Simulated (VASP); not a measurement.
# KCdF3 (Pm-3m) in VASP: further runs, part 2 of 2

VASP 6.6.1. Earlier steps stand in the parts before.

**3. Single point, PBEsol**

INCAR

```
PREC = Accurate ; ENCUT = 520
EDIFF = 1E-6 ; ISMEAR = 0
SIGMA = 0.05 ; LREAL = False
LASPH = True ; NELM = 100
ALGO = Fast ; ISIF = 2
LWAVE = False ; LCHARG = True
GGA = PS ; LELF = True
LVHAR = True ; NBANDS = 29
```

KPOINTS

```
Automatic mesh
0
Gamma
  6 6 6
```

POSCAR

```
KCdF3
1.0
    4.3820890200      0.0000000000      0.0000000000
    0.0000000000      4.3820890200      0.0000000000
    0.0000000000      0.0000000000      4.3820890200
K Cd F
1 1 3
Direct
    0.0000000000      0.0000000000      0.0000000000
    0.5000000000      0.5000000000      0.5000000000
    0.0000000000      0.5000000000      0.5000000000
    0.5000000000      0.0000000000      0.5000000000
    0.5000000000      0.5000000000      0.0000000000
```

Potentials or basis: VASP PAW PBE potentials, release 64 (K_sv, Cd, F).

Run with:

```
cat potpaw_PBE.64/K_sv/POTCAR potpaw_PBE.64/Cd/POTCAR potpaw_PBE.64/F/POTCAR > POTCAR
mpirun -np 1 vasp_std > vasp.out
```

OUTCAR:

```text
PREC = Accurate
   ENCUT = 520
   EDIFF = 1E-6
   ISMEAR = 0
   LREAL = False
   LASPH = True
   NELM = 100
   ISIF = 2
   GGA = PS

 ion  position               nearest neighbor table
   1  0.000  0.000  0.000-   2 3.80   2 3.80   2 3.80   2 3.80   2 3.80   2 3.80   2 3.80   2 3.80

   2  0.500  0.500  0.500-   3 2.19   4 2.19   5 2.19   5 2.19   4 2.19   3 2.19   1 3.80   1 3.80
                             1 3.80   1 3.80   1 3.80   1 3.80   1 3.80   1 3.80
   3  0.000  0.500  0.500-   2 2.19   2 2.19
   4  0.500  0.000  0.500-   2 2.19   2 2.19
   5  0.500  0.500  0.000-   2 2.19   2 2.19

  LATTYP: Found a simple cubic cell.
 ALAT       =     4.3820890200

  Lattice vectors:

 A1 = (   4.3820890200,   0.0000000000,   0.0000000000)
 A2 = (   0.0000000000,   4.3820890200,   0.0000000000)
 A3 = (   0.0000000000,   0.0000000000,   4.3820890200)

Analysis of symmetry for initial positions (statically):
=====================================================================
 Subroutine PRICEL returns:
 Original cell was already a primitive cell.

 Routine SETGRP: Setting up the symmetry group for a
 simple cubic supercell.

 Subroutine GETGRP returns: Found 48 space group operations
 (whereof 48 operations were pure point group operations)
 out of a pool of 48 trial point group operations.

The static configuration has the point symmetry O_h .

Analysis of symmetry for dynamics (positions and initial velocities):
=====================================================================
 Subroutine PRICEL returns:
 Original cell was already a primitive cell.

 Routine SETGRP: Setting up the symmetry group for a
 simple cubic supercell.

 Subroutine GETGRP returns: Found 48 space group operations
 (whereof 48 operations were pure point group operations)
 out of a pool of 48 trial point group operations.

The dynamic configuration has the point symmetry O_h .

 Subroutine INISYM returns: Found 48 space group operations
 (whereof 48 operations are pure point group operations),
 and found     1 'primitive' translations

----------------------------------------------------------------------------------------

                                     Primitive cell

  volume of cell :      84.1480

  direct lattice vectors                    reciprocal lattice vectors
     4.382089020  0.000000000  0.000000000     0.228201663  0.000000000  0.000000000
     0.000000000  4.382089020  0.000000000     0.000000000  0.228201663  0.000000000
     0.000000000  0.000000000  4.382089020     0.000000000  0.000000000  0.228201663

  length of vectors
     4.382089020  4.382089020  4.382089020     0.228201663  0.228201663  0.228201663

  position of ions in fractional coordinates (direct lattice)
     0.000000000  0.000000000  0.000000000
     0.500000000  0.500000000  0.500000000
     0.000000000  0.500000000  0.500000000
     0.500000000  0.000000000  0.500000000
     0.500000000  0.500000000  0.000000000

  ion indices of the primitive-cell ions
   primitive index   ion index
                 1           1
                 2           2
                 3           3
                 4           4
                 5           5

----------------------------------------------------------------------------------------

 KPOINTS: Automatic mesh

[... 26 lines left out ...]
  0.333333  0.000000  0.000000      6.000000
  0.500000  0.000000  0.000000      3.000000
  0.166667  0.166667  0.000000     12.000000
  0.333333  0.166667  0.000000     24.000000
[... 12 lines left out ...]
  0.500000  0.500000  0.333333      6.000000
  0.500000  0.500000  0.500000      1.000000
   k-points           NKPTS =     20   k-points in BZ     NKDIM =     20   number of bands    NBANDS=     29
   number of dos      NEDOS =    301   number of ions     NIONS =      5
   total plane-waves  NPLWV =  46656
   dimension x,y,z NGX =    36 NGY =   36 NGZ =   36
   dimension x,y,z NGXF=    72 NGYF=   72 NGZF=   72
   ions per type =               1   1   3
   NGX,Y,Z   is equivalent  to a cutoff of  13.66, 13.66, 13.66 a.u.
   NGXF,Y,Z  is equivalent  to a cutoff of  27.32, 27.32, 27.32 a.u.
 SYSTEM =  unknown system
   PREC   = accura    normal or accurate (medium, high low for compatibility)
   ISTART =      0    job   : 0-new  1-cont  2-samecut
   ICHARG =      2    charge: 1-file 2-atom 10-const
   ISPIN  =      1    spin polarized calculation?
   LNONCOLLINEAR =      F non collinear calculations
   LSORBIT =      F    spin-orbit coupling
   LASPH  =      T    aspherical Exc in radial PAW
   ENCUT  =  520.0 eV  38.22 Ry    6.18 a.u.   8.15  8.15  8.15*2*pi/ulx,y,z
   NELM   =    100;   NELMIN=  2; NELMDL= -5     # of ELM steps
   EDIFF  = 0.1E-05   stopping-criterion for ELM
   LREAL  =      F    real-space projection
   EDIFFG = 0.1E-04   stopping-criterion for IOM
   NSW    =      0    number of steps for IOM
   IBRION =     -1    ionic relax: 0-MD 1-quasi-New 2-CG
   NFREE  =      0    steps in history (QN), initial steepest desc. (CG)
   ISIF   =      2    stress and relaxation
   ISYM   =      2    0-nonsym 1-usesym 2-fastsym
   POTIM  = 0.5000    time-step for ionic-motion
   TEBEG  =    0.0;   TEEND  =   0.0 temperature during run
   PSTRESS=    0.0 pullay stress
   NELECT =      42.0000    total number of electrons
   NUPDOWN=      -1.0000    fix difference up-down
   EMIN   =  10.00;   EMAX   =-10.00  energy-range for DOS
   EFERMI =   0.00;   METHOD = LEGACY
   ISMEAR =     0;   SIGMA  =   0.05  broadening in eV -4-tet -1-fermi 0-gaus
   EFERMI_NEDOS =   21; number of points for ismear=-14 and -15
   IALGO  =     68    algorithm
   IMIX   =      4    mixing-type and parameters
     AMIX     =   0.40;   BMIX     =  1.00
     AMIX_MAG =   1.60;   BMIX_MAG =  1.00
  volume/ion in A,a.u.               =      16.83       113.57
  Fermi-wavevector in a.u.,A,eV,Ry     =   1.298604  2.454006 22.944488  1.686372
  Thomas-Fermi vector in A             =   2.429922
   LORBIT       =      0    0 simple, 1 ext, 2 COOP (PROOUT), +10 PAW based schemes
   GGA     = PS    functional components
   LHFCALC =     F    Hartree Fock is set to
   AEXX    =    0.0000 exact exchange contribution
   IVDW    =     0    specifies the selected vdW correction
   LEPSILON=     F    determine dielectric tensor
   LRPA    =     F    only Hartree local field effects (RPA)
 non-spin polarized calculation
 RMM-DIIS sequential band-by-band and
 Gauss-broadening in eV      SIGMA  =   0.05
  energy-cutoff  :      520.00
  volume of cell :       84.15
 maximum number of plane-waves:      2301
 NGX is ok and might be reduce to    36
   NGX = 17   NGY = 17   NGZ = 17

 number of electron      41.9999949 magnetization

 Free energy of the ion-electron system (eV)
  ---------------------------------------------------
  ext. energy  EPLUGINS =         0.00000000
  ---------------------------------------------------
  free energy    TOTEN  =       -20.15741065 eV

  energy without entropy =      -20.15741065  energy(sigma->0) =      -20.15741065

 E-fermi :  -1.2717     XC(G=0):  -9.2256

 val. band max:       -1.5501540565   @ k =   0.5000   0.5000   0.5000
 cond. band min:       1.3846689670   @ k =   0.0000   0.0000   0.0000
 fundamental gap:      2.9348230235
 Fermi energy:        -1.2716617450

 k-point     1 :       0.0000    0.0000    0.0000
  band No.  band energies     occupation
      1     -29.0819      2.00000
      2     -22.4470      2.00000
      3     -22.1379      2.00000
      4     -22.1379      2.00000
      5     -12.6079      2.00000
      6     -12.6079      2.00000
[... 629 lines left out ...]
     28       9.7858      0.00000
     29       9.7858      0.00000

------------------------ aborting loop because EDIFF is reached ----------------------------------------

  FORCE on cell =-STRESS in cart. coord.  units (eV):
  Direction    XX          YY          ZZ          XY          YZ          ZX
  --------------------------------------------------------------------------------------
  -------------------------------------------------------------------------------------
  Total        0.3444035      0.3444035      0.3444035      0.0000000     -0.0000000      0.0000000
  in kB        6.5574426      6.5574426      6.5574426      0.0000000     -0.0000000      0.0000000
  external PRESSURE =       6.5574426 kB  Pullay stress =       0.0000000 kB

 VOLUME and BASIS-vectors are now :
 -----------------------------------------------------------------------------
  energy-cutoff  :      520.00
  volume of cell :       84.15
      direct lattice vectors                 reciprocal lattice vectors
     4.382089020  0.000000000  0.000000000     0.228201663  0.000000000  0.000000000
     0.000000000  4.382089020  0.000000000     0.000000000  0.228201663  0.000000000
     0.000000000  0.000000000  4.382089020     0.000000000  0.000000000  0.228201663

 POSITION                                       TOTAL-FORCE (eV/Angst)
 -----------------------------------------------------------------------------------
      0.00000      0.00000      0.00000         0.000000      0.000000      0.000000
      2.19104      2.19104      2.19104         0.000000      0.000000      0.000000
      0.00000      2.19104      2.19104         0.000000      0.000000      0.000000
      2.19104      0.00000      2.19104         0.000000      0.000000      0.000000
      2.19104      2.19104      0.00000         0.000000      0.000000      0.000000
 -----------------------------------------------------------------------------------
    total drift:                                0.000000      0.000000      0.000000

  FREE ENERGIE OF THE ION-ELECTRON SYSTEM (eV)
  ---------------------------------------------------
  free  energy   TOTEN  =       -20.1574106473 eV

  energy  without entropy=      -20.1574106473  energy(sigma->0) =      -20.15741065
```

stdout:

```text
POSCAR found type information on POSCAR K CdF
 POSCAR found :  3 types and       5 ions
 scaLAPACK will be used
 -----------------------------------------------------------------------------
|                                                                             |
|                                                                             |
|     You enforced a specific xc type in the INCAR file but a different       |
|     I HOPE YOU KNOW WHAT YOU ARE DOING!                                     |
|                                                                             |
 -----------------------------------------------------------------------------

 LDA part: xc-table for (Slater+PW92), standard interpolation
 POSCAR, INCAR and KPOINTS ok, starting setup
 FFT: planning ... GRIDC
 FFT: planning ... GRID_SOFT
 FFT: planning ... GRID
 WAVECAR not read
 entering main loop
```

Run time: 46 s. Hardware: 1 thread of Intel Xeon Platinum 8488C (Sapphire Rapids), shared host; peak memory 0.22 GiB.

What came out:

```
Free energy            : -20.1574 eV
Pressure               : 0.7 GPa
Band gap on the k mesh : 2.93 eV, indirect (least direct gap 4.71 eV)
```

Caveat: the PAW data sets were made with another functional, which shifts forces and pressure a little. PBEsol gaps usually lie below the measured ones, often by a third to a half.
